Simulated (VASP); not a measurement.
# BiPt (P6_3/mmc) in VASP: a series of runs, part 2 of 2

VASP 6.6.1. The steps go on from the part before.

**3. Single point, PBEsol (21.93 Å³/atom)**

This run uses another cell than the first one, of 21.93 Å³/atom.

INCAR reads:

```
PREC = Accurate ; ENCUT = 520
EDIFF = 1E-6 ; ISMEAR = 0
SIGMA = 0.1 ; LREAL = False
LASPH = True ; NELM = 80
ALGO = Fast ; ISIF = 2
LWAVE = False ; LCHARG = False
GGA = PS ; NBANDS = 33
```

KPOINTS reads:

```
Automatic mesh
0
Gamma
  12 12 8
```

POSCAR reads:

```
BiPt
1.0
    4.3117854786      0.0000000000      0.0000000000
   -2.1558927393      3.7341157602      0.0000000000
    0.0000000000      0.0000000000      5.4474465601
Bi Pt
2 2
Direct
    0.3333333333      0.6666666667      0.2500000000
    0.6666666667      0.3333333333      0.7500000000
    0.0000000000      0.0000000000      0.0000000000
    0.0000000000      0.0000000000      0.5000000000
```

Potentials or basis: VASP PAW PBE potentials, release 64 (Bi_d, Pt).

Launch:

```bash
> cat potpaw_PBE.64/Bi_d/POTCAR potpaw_PBE.64/Pt/POTCAR > POTCAR
> mpirun -np 1 vasp_std > vasp.out
```

OUTCAR:

```text
PREC = Accurate
   ENCUT = 520
   EDIFF = 1E-6
   ISMEAR = 0
   LREAL = False
   LASPH = True
   NELM = 80
   ISIF = 2
   GGA = PS

 ion  position               nearest neighbor table
   1  0.333  0.667  0.250-   3 2.84   4 2.84   3 2.84   4 2.84   3 2.84   4 2.84   2 3.69   2 3.69
                             2 3.69   2 3.69   2 3.69   2 3.69
   2  0.667  0.333  0.750-   3 2.84   4 2.84   3 2.84   4 2.84   3 2.84   4 2.84   1 3.69   1 3.69
                             1 3.69   1 3.69   1 3.69   1 3.69
   3  0.000  0.000  0.000-   4 2.72   4 2.72   1 2.84   2 2.84   2 2.84   1 2.84   2 2.84   1 2.84

   4  0.000  0.000  0.500-   3 2.72   3 2.72   1 2.84   2 2.84   2 2.84   1 2.84   2 2.84   1 2.84

  LATTYP: Found a hexagonal cell.
 ALAT       =     4.3117854786
 C/A-ratio  =     1.2633853394

  Lattice vectors:

 A1 = (   4.3117854786,   0.0000000000,   0.0000000000)
 A2 = (  -2.1558927393,   3.7341157602,   0.0000000000)
 A3 = (   0.0000000000,   0.0000000000,   5.4474465601)

Analysis of symmetry for initial positions (statically):
=====================================================================
 Subroutine PRICEL returns:
 Original cell was already a primitive cell.

 Routine SETGRP: Setting up the symmetry group for a
 hexagonal supercell.

 Subroutine GETGRP returns: Found 24 space group operations
 (whereof 12 operations were pure point group operations)
 out of a pool of 24 trial point group operations.

The static configuration has the point symmetry D_3d.
 The point group associated with its full space group is D_6h.

Analysis of symmetry for dynamics (positions and initial velocities):
=====================================================================
 Subroutine PRICEL returns:
 Original cell was already a primitive cell.

 Routine SETGRP: Setting up the symmetry group for a
 hexagonal supercell.

[... 125 lines left out ...]
   EFERMI_NEDOS =   21; number of points for ismear=-14 and -15
   IALGO  =     68    algorithm
   IMIX   =      4    mixing-type and parameters
     AMIX     =   0.40;   BMIX     =  1.00
     AMIX_MAG =   1.60;   BMIX_MAG =  1.00
  volume/ion in A,a.u.               =      21.93       147.97
  Fermi-wavevector in a.u.,A,eV,Ry     =   1.357434  2.565179 25.070480  1.842628
  Thomas-Fermi vector in A             =   2.484353
   LORBIT       =      0    0 simple, 1 ext, 2 COOP (PROOUT), +10 PAW based schemes
   GGA     = PS    functional components
   LHFCALC =     F    Hartree Fock is set to
   AEXX    =    0.0000 exact exchange contribution
   IVDW    =     0    specifies the selected vdW correction
   LEPSILON=     F    determine dielectric tensor
   LRPA    =     F    only Hartree local field effects (RPA)
 non-spin polarized calculation
 RMM-DIIS sequential band-by-band and
 Gauss-broadening in eV      SIGMA  =   0.10
  energy-cutoff  :      520.00
  volume of cell :       87.71
 maximum number of plane-waves:      2382
   NGX = 17   NGY = 17   NGZ = 21

 number of electron      49.9999993 magnetization

 Free energy of the ion-electron system (eV)
  ---------------------------------------------------
  ext. energy  EPLUGINS =         0.00000000
  ---------------------------------------------------
  free energy    TOTEN  =       -23.56556558 eV

  energy without entropy =      -23.55776450  energy(sigma->0) =      -23.56166504

 E-fermi :   9.4943     XC(G=0): -11.6819

 val. band max:        9.4853348011   @ k =   0.3333   0.0833   0.5000
 cond. band min:       9.5095672536   @ k =   0.2500   0.0000   0.2500
 fundamental gap:      0.0242324525
 Fermi energy:         9.4943311401

 k-point     1 :       0.0000    0.0000    0.0000
  band No.  band energies     occupation
      1     -13.4813      2.00000
      2     -13.4813      2.00000
      3     -13.4343      2.00000
      4     -13.4335      2.00000
      5     -13.4335      2.00000
      6     -13.4221      2.00000
[... 853 lines left out ...]
     32      16.1613      0.00000
     33      17.0341      0.00000

 [... further k-points ...]

------------------------ aborting loop because EDIFF is reached ----------------------------------------

  FORCE on cell =-STRESS in cart. coord.  units (eV):
  Direction    XX          YY          ZZ          XY          YZ          ZX
  --------------------------------------------------------------------------------------
  -------------------------------------------------------------------------------------
  Total        2.1945709      2.1945709      2.1666207      0.0000000      0.0000000     -0.0000000
  in kB       40.0887307     40.0887307     39.5781569      0.0000000      0.0000000     -0.0000000
  external PRESSURE =      39.9185395 kB  Pullay stress =       0.0000000 kB

 VOLUME and BASIS-vectors are now :
 -----------------------------------------------------------------------------
  energy-cutoff  :      520.00
  volume of cell :       87.71
      direct lattice vectors                 reciprocal lattice vectors
     4.311785479  0.000000000  0.000000000     0.231922484  0.133900509  0.000000000
    -2.155892739  3.734115760  0.000000000     0.000000000  0.267801017  0.000000000
     0.000000000  0.000000000  5.447446560     0.000000000  0.000000000  0.183572246

 POSITION                                       TOTAL-FORCE (eV/Angst)
 -----------------------------------------------------------------------------------
     -0.00000      2.48941      1.36186         0.000000      0.000000      0.000000
      2.15589      1.24471      4.08558         0.000000      0.000000      0.000000
      0.00000      0.00000      0.00000        -0.000000      0.000000      0.000000
      0.00000      0.00000      2.72372        -0.000000      0.000000      0.000000
 -----------------------------------------------------------------------------------
    total drift:                               -0.000000      0.000000      0.000000

  FREE ENERGIE OF THE ION-ELECTRON SYSTEM (eV)
  ---------------------------------------------------
  free  energy   TOTEN  =       -23.5655655751 eV

  energy  without entropy=      -23.5577644987  energy(sigma->0) =      -23.56166504
```

OSZICAR:

```text
N       E                     dE             d eps       ncg     rms          rms(c)
DAV:   1     0.537957241517E+03    0.53796E+03   -0.25156E+04  6302   0.184E+03
DAV:   2     0.311830901314E+02   -0.50677E+03   -0.48520E+03  6408   0.494E+02
DAV:   3    -0.219867726804E+02   -0.53170E+02   -0.50956E+02  7298   0.163E+02
DAV:   4    -0.239793026792E+02   -0.19925E+01   -0.19763E+01  7356   0.326E+01
DAV:   5    -0.240693586382E+02   -0.90056E-01   -0.90039E-01  8956   0.675E+00    0.113E+01
RMM:   6    -0.236765591920E+02    0.39280E+00   -0.97948E-01  6615   0.537E+00    0.579E+00
RMM:   7    -0.235778461145E+02    0.98713E-01   -0.14674E-01  8094   0.297E+00    0.247E+00
RMM:   8    -0.235656234212E+02    0.12223E-01   -0.82689E-02  7704   0.172E+00    0.342E-01
RMM:   9    -0.235653322531E+02    0.29117E-03   -0.15743E-02  9080   0.120E+00    0.141E-01
RMM:  10    -0.235655475780E+02   -0.21532E-03   -0.37806E-03  9641   0.394E-01    0.717E-02
RMM:  11    -0.235655603196E+02   -0.12742E-04   -0.49062E-04 10108   0.146E-01    0.260E-02
RMM:  12    -0.235655672913E+02   -0.69717E-05   -0.10185E-04  9582   0.610E-02    0.164E-02
RMM:  13    -0.235655665649E+02    0.72636E-06   -0.14342E-05  8797   0.246E-02    0.710E-03
RMM:  14    -0.235655655751E+02    0.98985E-06   -0.34449E-06  5111   0.120E-02
   1 F= -.23565566E+02 E0= -.23561665E+02  d E =-.780108E-02
```

stdout:

```text
POSCAR found type information on POSCAR BiPt
 POSCAR found :  2 types and       4 ions
 scaLAPACK will be used
 -----------------------------------------------------------------------------
|                                                                             |
|                                                                             |
|     You enforced a specific xc type in the INCAR file but a different       |
|     I HOPE YOU KNOW WHAT YOU ARE DOING!                                     |
|                                                                             |
 -----------------------------------------------------------------------------

 LDA part: xc-table for (Slater+PW92), standard interpolation
 POSCAR, INCAR and KPOINTS ok, starting setup
 FFT: planning ... GRIDC
 FFT: planning ... GRID_SOFT
 FFT: planning ... GRID
 WAVECAR not read
 entering main loop
```

Run time: 1.8 min. Hardware: 1 thread of Intel Xeon 6975P-C (Granite Rapids), shared host; peak memory 0.36 GiB.

Results:

| Quantity | Value |
| --- | --- |
| Free energy | -23.5656 eV |
| Pressure | 4.0 GPa |
| Band gap on the k mesh | zero (bands 25 and 26 overlap by 4.05 eV) |

Caveat: the cell stands under pressure; the PAW data sets were made with another functional, which shifts forces and pressure a little; spin-orbit coupling is left out, which moves the levels of the heavy elements.
